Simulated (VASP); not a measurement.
# Bi (P6_3/mmc) in VASP: a series of runs

Bi is run at these levels: PBE; tasks: single point, relaxation of cell and atoms.

Program: VASP 6.6.1. These are calculated values, not measurements. Logs are shortened: lines on timing, memory, paths and dates and some standing lists are left out, and cuts for length are marked.

**1. The cell of the first run**

The structure is hexagonal, space group P6_3/mmc (No. 194). Conventional cell: a = 4.338 Å, b = 4.338 Å, c = 4.288 Å, α = 90.00°, β = 90.00°, γ = 120.00°. Bi (site symmetry -6m2) has 8 Bi at 3.30 to 4.29 Å within 4.3 Å.

**2. Single point, PBE**

Input file INCAR:

```
SYSTEM = Bi
ALGO     = Fast           ! electronic algorithm
EDIFF    = 1E-6           ! SCF threshold, eV
ENCUT    = 520            ! plane-wave cutoff, eV
GGA      = PE             ! functional
ISIF     = 2              ! what is computed and relaxed
ISMEAR   = 1              ! smearing method
LASPH    = .TRUE.         ! aspherical terms in the spheres
LCHARG   = .TRUE.         ! write CHGCAR
LELF     = .TRUE.         ! ELF
LREAL    = .FALSE.        ! projectors in reciprocal space
LVHAR    = .TRUE.       
LWAVE    = .FALSE.        ! write WAVECAR
NBANDS   = 22             ! bands
NELM     = 80             ! most SCF steps
PREC     = Accurate       ! precision mode
SIGMA    = 0.2            ! smearing width, eV
```

Input file KPOINTS:

```
k-points
0
G
  9 9 8
  0 0 0
```

Input file POSCAR:

```
Bi
1.0
    4.3382952706      0.0000000000      0.0000000000
   -2.1691476353      3.7570739135      0.0000000000
    0.0000000000      0.0000000000      4.2879237044
Bi
2
Direct
    0.3333333333      0.6666666667      0.2500000000
    0.6666666667      0.3333333333      0.7500000000
```

Potentials or basis: VASP PAW PBE potentials, release 64 (Bi_d).

Started as:

```sh
cat potpaw_PBE.64/Bi_d/POTCAR > POTCAR
mpirun -np 1 vasp_std > vasp.out
```

OUTCAR:

```text
SYSTEM = Bi
   EDIFF = 1E-6
   ENCUT = 520
   GGA = PE
   ISIF = 2
   ISMEAR = 1
   LASPH = .TRUE.
   LREAL = .FALSE.
   NELM = 80
   PREC = Accurate

 ion  position               nearest neighbor table
   1  0.333  0.667  0.250-   2 3.30   2 3.30   2 3.30   2 3.30   2 3.30   2 3.30
   2  0.667  0.333  0.750-   1 3.30   1 3.30   1 3.30   1 3.30   1 3.30   1 3.30

  LATTYP: Found a hexagonal cell.
 ALAT       =     4.3382952706
 C/A-ratio  =     0.9883890876

  Lattice vectors:

 A1 = (   4.3382952706,   0.0000000000,   0.0000000000)
 A2 = (  -2.1691476353,   3.7570739135,   0.0000000000)
 A3 = (   0.0000000000,   0.0000000000,   4.2879237044)

Analysis of symmetry for initial positions (statically):
=====================================================================
 Subroutine PRICEL returns:
 Original cell was already a primitive cell.

 Routine SETGRP: Setting up the symmetry group for a
 hexagonal supercell.

 Subroutine GETGRP returns: Found 24 space group operations
 (whereof 12 operations were pure point group operations)
 out of a pool of 24 trial point group operations.

The static configuration has the point symmetry D_3d.
 The point group associated with its full space group is D_6h.

Analysis of symmetry for dynamics (positions and initial velocities):
=====================================================================
 Subroutine PRICEL returns:
 Original cell was already a primitive cell.

 Routine SETGRP: Setting up the symmetry group for a
 hexagonal supercell.

 Subroutine GETGRP returns: Found 24 space group operations
 (whereof 12 operations were pure point group operations)
 out of a pool of 24 trial point group operations.

The dynamic configuration has the point symmetry D_3d.
 The point group associated with its full space group is D_6h.

 Subroutine INISYM returns: Found 24 space group operations
 (whereof 12 operations are pure point group operations),
 and found     1 'primitive' translations

----------------------------------------------------------------------------------------

                                     Primitive cell

  volume of cell :      69.8901

  direct lattice vectors                    reciprocal lattice vectors
     4.338295271  0.000000000  0.000000000     0.230505288  0.133082290  0.000000000
    -2.169147635  3.757073914  0.000000000     0.000000000  0.266164580  0.000000000
     0.000000000  0.000000000  4.287923704     0.000000000  0.000000000  0.233213105

  length of vectors
     4.338295271  4.338295271  4.287923704     0.266164580  0.266164580  0.233213105

  position of ions in fractional coordinates (direct lattice)
     0.333333333  0.666666667  0.250000000
     0.666666667  0.333333333  0.750000000

  ion indices of the primitive-cell ions
   primitive index   ion index
                 1           1
                 2           2

----------------------------------------------------------------------------------------

 KPOINTS: k-points

Automatic generation of k-mesh.
 Grid dimensions read from file:
 generate k-points for:    9    9    8

 Generating k-lattice:

  Cartesian coordinates                     Fractional coordinates (reciprocal lattice)
     0.025611699  0.014786921  0.000000000     0.111111111  0.000000000  0.000000000
     0.000000000  0.029573842  0.000000000     0.000000000  0.111111111  0.000000000
     0.000000000  0.000000000  0.029151638     0.000000000  0.000000000  0.125000000

  Length of vectors
     0.029573842  0.029573842  0.029151638

  Shift w.r.t. Gamma in fractional coordinates (k-lattice)
     0.000000000  0.000000000  0.000000000

 Subroutine IBZKPT returns following result:
 ===========================================

 Found     60 irreducible k-points:

 Following reciprocal coordinates:
            Coordinates               Weight
  0.000000  0.000000  0.000000      1.000000
  0.111111  0.000000  0.000000      6.000000
  0.222222 -0.000000  0.000000      6.000000
  0.333333 -0.000000  0.000000      6.000000
  0.444444 -0.000000  0.000000      6.000000
  0.111111  0.111111  0.000000      6.000000
[... 16 lines left out ...]
  0.333333  0.222222  0.125000     24.000000
  0.333333  0.333333  0.125000      4.000000
 [... further k-points ...]
   k-points           NKPTS =     60   k-points in BZ     NKDIM =     60   number of bands    NBANDS=     22
   number of dos      NEDOS =    301   number of ions     NIONS =      2
   total plane-waves  NPLWV =  32768
   dimension x,y,z NGX =    32 NGY =   32 NGZ =   32
   dimension x,y,z NGXF=    64 NGYF=   64 NGZF=   64
   ions per type =               2
   NGX,Y,Z   is equivalent  to a cutoff of  12.26, 12.26, 12.41 a.u.
   NGXF,Y,Z  is equivalent  to a cutoff of  24.53, 24.53, 24.81 a.u.
 SYSTEM =  Bi
   PREC   = accura    normal or accurate (medium, high low for compatibility)
   ISTART =      0    job   : 0-new  1-cont  2-samecut
   ICHARG =      2    charge: 1-file 2-atom 10-const
   ISPIN  =      1    spin polarized calculation?
   LNONCOLLINEAR =      F non collinear calculations
   LSORBIT =      F    spin-orbit coupling
   LASPH  =      T    aspherical Exc in radial PAW
   ENCUT  =  520.0 eV  38.22 Ry    6.18 a.u.   8.07  8.07  7.97*2*pi/ulx,y,z
   NELM   =     80;   NELMIN=  2; NELMDL= -5     # of ELM steps
   EDIFF  = 0.1E-05   stopping-criterion for ELM
   LREAL  =      F    real-space projection
   EDIFFG = 0.1E-04   stopping-criterion for IOM
   NSW    =      0    number of steps for IOM
   IBRION =     -1    ionic relax: 0-MD 1-quasi-New 2-CG
   NFREE  =      0    steps in history (QN), initial steepest desc. (CG)
   ISIF   =      2    stress and relaxation
   ISYM   =      2    0-nonsym 1-usesym 2-fastsym
   POTIM  = 0.5000    time-step for ionic-motion
   TEBEG  =    0.0;   TEEND  =   0.0 temperature during run
   PSTRESS=    0.0 pullay stress
   NELECT =      30.0000    total number of electrons
   NUPDOWN=      -1.0000    fix difference up-down
   EMIN   =  10.00;   EMAX   =-10.00  energy-range for DOS
   EFERMI =   0.00;   METHOD = LEGACY
   ISMEAR =     1;   SIGMA  =   0.20  broadening in eV -4-tet -1-fermi 0-gaus
   EFERMI_NEDOS =   21; number of points for ismear=-14 and -15
   IALGO  =     68    algorithm
   IMIX   =      4    mixing-type and parameters
     AMIX     =   0.40;   BMIX     =  1.00
     AMIX_MAG =   1.60;   BMIX_MAG =  1.00
  volume/ion in A,a.u.               =      34.95       235.82
  Fermi-wavevector in a.u.,A,eV,Ry     =   1.234933  2.333684 20.749684  1.525059
  Thomas-Fermi vector in A             =   2.369603
   LORBIT       =      0    0 simple, 1 ext, 2 COOP (PROOUT), +10 PAW based schemes
   GGA     = PE    functional components
   LHFCALC =     F    Hartree Fock is set to
   AEXX    =    0.0000 exact exchange contribution
   IVDW    =     0    specifies the selected vdW correction
   LEPSILON=     F    determine dielectric tensor
   LRPA    =     F    only Hartree local field effects (RPA)
 non-spin polarized calculation
 RMM-DIIS sequential band-by-band and
 Methfessel and Paxton  Order N= 1 SIGMA  =   0.20
  energy-cutoff  :      520.00
  volume of cell :       69.89
 maximum number of plane-waves:      1904
   NGX = 17   NGY = 17   NGZ = 15

 number of electron      30.0000009 magnetization

 Free energy of the ion-electron system (eV)
  ---------------------------------------------------
  ext. energy  EPLUGINS =         0.00000000
  ---------------------------------------------------
  free energy    TOTEN  =        -7.55394313 eV

  energy without entropy =       -7.55378792  energy(sigma->0) =       -7.55389139

 E-fermi :   6.4339     XC(G=0):  -9.6152

 val. band max:        6.3135627276   @ k =   0.2222   0.1111   0.5000
 cond. band min:       6.4405312202   @ k =   0.1111   0.0000   0.3750
 fundamental gap:      0.1269684926
 Fermi energy:         6.4338856693

 k-point     1 :       0.0000    0.0000    0.0000
  band No.  band energies     occupation
      1     -16.4329      2.00000
      2     -16.4329      2.00000
      3     -16.4091      2.00000
      4     -16.3241      2.00000
      5     -16.3241      2.00000
      6     -16.3166      2.00000
[... 14 lines left out ...]
     21      15.2849      0.00000
     22      15.2850      0.00000

 k-point     2 :       0.1111    0.0000    0.0000
  band No.  band energies     occupation
      1     -16.4367      2.00000
      2     -16.4291      2.00000
      3     -16.4085      2.00000
      4     -16.3346      2.00000
      5     -16.3343      2.00000
      6     -16.3076      2.00000
[... 14 lines left out ...]
     21      14.3597      0.00000
     22      15.0928      0.00000

 k-point     3 :       0.2222   -0.0000    0.0000
  band No.  band energies     occupation
      1     -16.4461      2.00000
      2     -16.4187      2.00000
      3     -16.4090      2.00000
      4     -16.3435      2.00000
      5     -16.3425      2.00000
      6     -16.2996      2.00000
[... 14 lines left out ...]
     21      14.8835      0.00000
     22      14.9500      0.00000

 k-point     4 :       0.3333   -0.0000    0.0000
  band No.  band energies     occupation
      1     -16.4560      2.00000
      2     -16.4132      2.00000
      3     -16.4048      2.00000
      4     -16.3485      2.00000
      5     -16.3421      2.00000
      6     -16.2959      2.00000
[... 14 lines left out ...]
     21      15.1120      0.00000
     22      15.4044      0.00000

 k-point     5 :       0.4444   -0.0000    0.0000
  band No.  band energies     occupation
      1     -16.4622      2.00000
      2     -16.4175      2.00000
      3     -16.3939      2.00000
      4     -16.3506      2.00000
      5     -16.3381      2.00000
      6     -16.2952      2.00000
[... 14 lines left out ...]
     21      15.6224      0.00000
     22      16.0526      0.00000

 k-point     6 :       0.1111    0.1111    0.0000
  band No.  band energies     occupation
      1     -16.4442      2.00000
      2     -16.4209      2.00000
      3     -16.4078      2.00000
      4     -16.3521      2.00000
      5     -16.3265      2.00000
      6     -16.3099      2.00000
[... 14 lines left out ...]
     21      14.3406      0.00000
     22      14.8275      0.00000

 k-point     7 :       0.2222    0.1111    0.0000
  band No.  band energies     occupation
      1     -16.4555      2.00000
      2     -16.4078      2.00000
      3     -16.4057      2.00000
      4     -16.3635      2.00000
      5     -16.3255      2.00000
      6     -16.3056      2.00000
[... 324 lines left out ...]
      6     -16.2930      2.00000
[... 14 lines left out ...]
     21      14.4238      0.00000
     22      16.3353      0.00000

 k-point    21 :       0.4444    0.1111    0.1250
  band No.  band energies     occupation
      1     -16.4613      2.00000
      2     -16.4051      2.00000
      3     -16.3788      2.00000
      4     -16.3573      2.00000
      5     -16.3392      2.00000
      6     -16.2895      2.00000
[... 14 lines left out ...]
     21      15.6364      0.00000
     22      15.8650      0.00000

 k-point    22 :       0.2222    0.2222    0.1250
  band No.  band energies     occupation
      1     -16.4622      2.00000
      2     -16.3938      2.00000
      3     -16.3913      2.00000
      4     -16.3629      2.00000
      5     -16.3328      2.00000
      6     -16.2936      2.00000
[... 14 lines left out ...]
     21      14.7171      0.00000
     22      16.7448      0.00000

 k-point    23 :       0.3333    0.2222    0.1250
  band No.  band energies     occupation
      1     -16.4674      2.00000
      2     -16.3914      2.00000
      3     -16.3713      2.00000
      4     -16.3589      2.00000
      5     -16.3476      2.00000
      6     -16.2904      2.00000
[... 14 lines left out ...]
     21      14.3938      0.00000
     22      15.5181      0.00000

 k-point    24 :       0.3333    0.3333    0.1250
  band No.  band energies     occupation
      1     -16.4707      2.00000
      2     -16.3750      2.00000
      3     -16.3711      2.00000
      4     -16.3711      2.00000
      5     -16.3237      2.00000
      6     -16.3237      2.00000
[... 14 lines left out ...]
     21      13.7556      0.00000
     22      14.1266      0.00000

 [... further k-points ...]
[... 5 lines left out ...]
  --------------------------------------------------------------------------------------
  -------------------------------------------------------------------------------------
  Total       -0.0295286     -0.0295286     -0.0270118      0.0000000     -0.0000000      0.0000000
  in kB       -0.6769201     -0.6769201     -0.6192254      0.0000000     -0.0000000      0.0000000
  external PRESSURE =      -0.6576885 kB  Pullay stress =       0.0000000 kB

 VOLUME and BASIS-vectors are now :
 -----------------------------------------------------------------------------
  energy-cutoff  :      520.00
  volume of cell :       69.89
      direct lattice vectors                 reciprocal lattice vectors
     4.338295271  0.000000000  0.000000000     0.230505288  0.133082290  0.000000000
    -2.169147635  3.757073914  0.000000000     0.000000000  0.266164580  0.000000000
     0.000000000  0.000000000  4.287923704     0.000000000  0.000000000  0.233213105

 POSITION                                       TOTAL-FORCE (eV/Angst)
 -----------------------------------------------------------------------------------
     -0.00000      2.50472      1.07198        -0.000000      0.000000      0.000000
      2.16915      1.25236      3.21594         0.000000     -0.000000      0.000000
 -----------------------------------------------------------------------------------
    total drift:                               -0.000000      0.000000      0.000000

  FREE ENERGIE OF THE ION-ELECTRON SYSTEM (eV)
  ---------------------------------------------------
  free  energy   TOTEN  =        -7.5539431306 eV

  energy  without entropy=       -7.5537879160  energy(sigma->0) =       -7.55389139
```

Run time: 72 s. Hardware: 1 thread of Intel Xeon Platinum 8375C at 2.90GHz (Ice Lake), shared host; peak memory 0.21 GiB.

Results:

- Free energy: -7.5539 eV
- Pressure: -0.1 GPa
- Band gap on the k mesh: zero (band 15 reaches 7.39 eV, above the bottom of band 16 at 4.66 eV)

Caveat: spin-orbit coupling is left out, which moves the levels of the heavy elements.

**3. Relaxation of cell and atoms, PBE**

Input file INCAR:

```
  ALGO = Normal
  EDIFF = 1E-6
  EDIFFG = -0.001
  ENCUT = 600
  GGA = PE
  IBRION = 2
  ISIF = 3
  ISMEAR = 1
  LASPH = T
  LCHARG = F
  LREAL = F
  LWAVE = F
  NELM = 60
  NSW = 80
  PREC = Accurate
  SIGMA = 0.2
```

Input file KPOINTS:

```
k-points
0
Gamma
  9 9 8
```

Input file POSCAR:

```
Bi
1.0
    4.3394223776      0.0000000000      0.0000000000
   -2.1697111888      3.7580500168      0.0000000000
    0.0000000000      0.0000000000      4.2875625838
Bi
2
Direct
    0.3333333333      0.6666666667      0.2500000000
    0.6666666667      0.3333333333      0.7500000000
```

Potentials or basis: VASP PAW PBE potentials, release 64 (Bi_d).

Started as:

```sh
cat potpaw_PBE.64/Bi_d/POTCAR > POTCAR
mpirun -np 1 vasp_std > vasp.out
```

Wall time 30 min (1 thread of Intel Xeon Platinum 8375C at 2.90GHz (Ice Lake), shared host); peak memory 0.25 GiB.

It converged, with:

```yaml
Free_energy: -7.5540 eV
Relaxed_volume: 34.93 Å³/atom
Relaxed_cell: a = 4.337 Å, b = 4.337 Å, c = 4.288 Å, α = 90.00°, β = 90.00°, γ = 120.00°
Space_group_after_relaxing_to_0.05_Å: P6_3/mmc (No. 194)
Energy_gained_by_relaxing: 0.0 meV/atom
Ionic_steps: 74
Pressure_after_relaxing: 0.0 GPa
Band_gap_on_the_k_mesh: zero (band 15 reaches 7.40 eV, above the bottom of band 16 at 4.66 eV)
```

Final structure:
```
CELL_PARAMETERS angstrom
4.33710 0.00000 0.00000
-2.16855 3.75604 0.00000
0.00000 0.00000 4.28790
ATOMIC_POSITIONS crystal
Bi 0.33333 0.66667 0.25000
Bi 0.66667 0.33333 0.75000
```

Levels at points of the mesh, in eV from the Fermi level:
| k point | band 13 | band 14 | band 15 | band 16 | band 17 | band 18 |
| --- | --- | --- | --- | --- | --- | --- |
| (0.00, 0.00, 0.00) | -2.44 | -0.79 | -0.79 | 2.26 | 2.26 | 3.75 |
| (0.00, 0.00, 0.50) | 0.22 | 0.22 | 0.96 | 0.96 | 0.96 | 0.96 |

Caveat: spin-orbit coupling is left out, which moves the levels of the heavy elements.
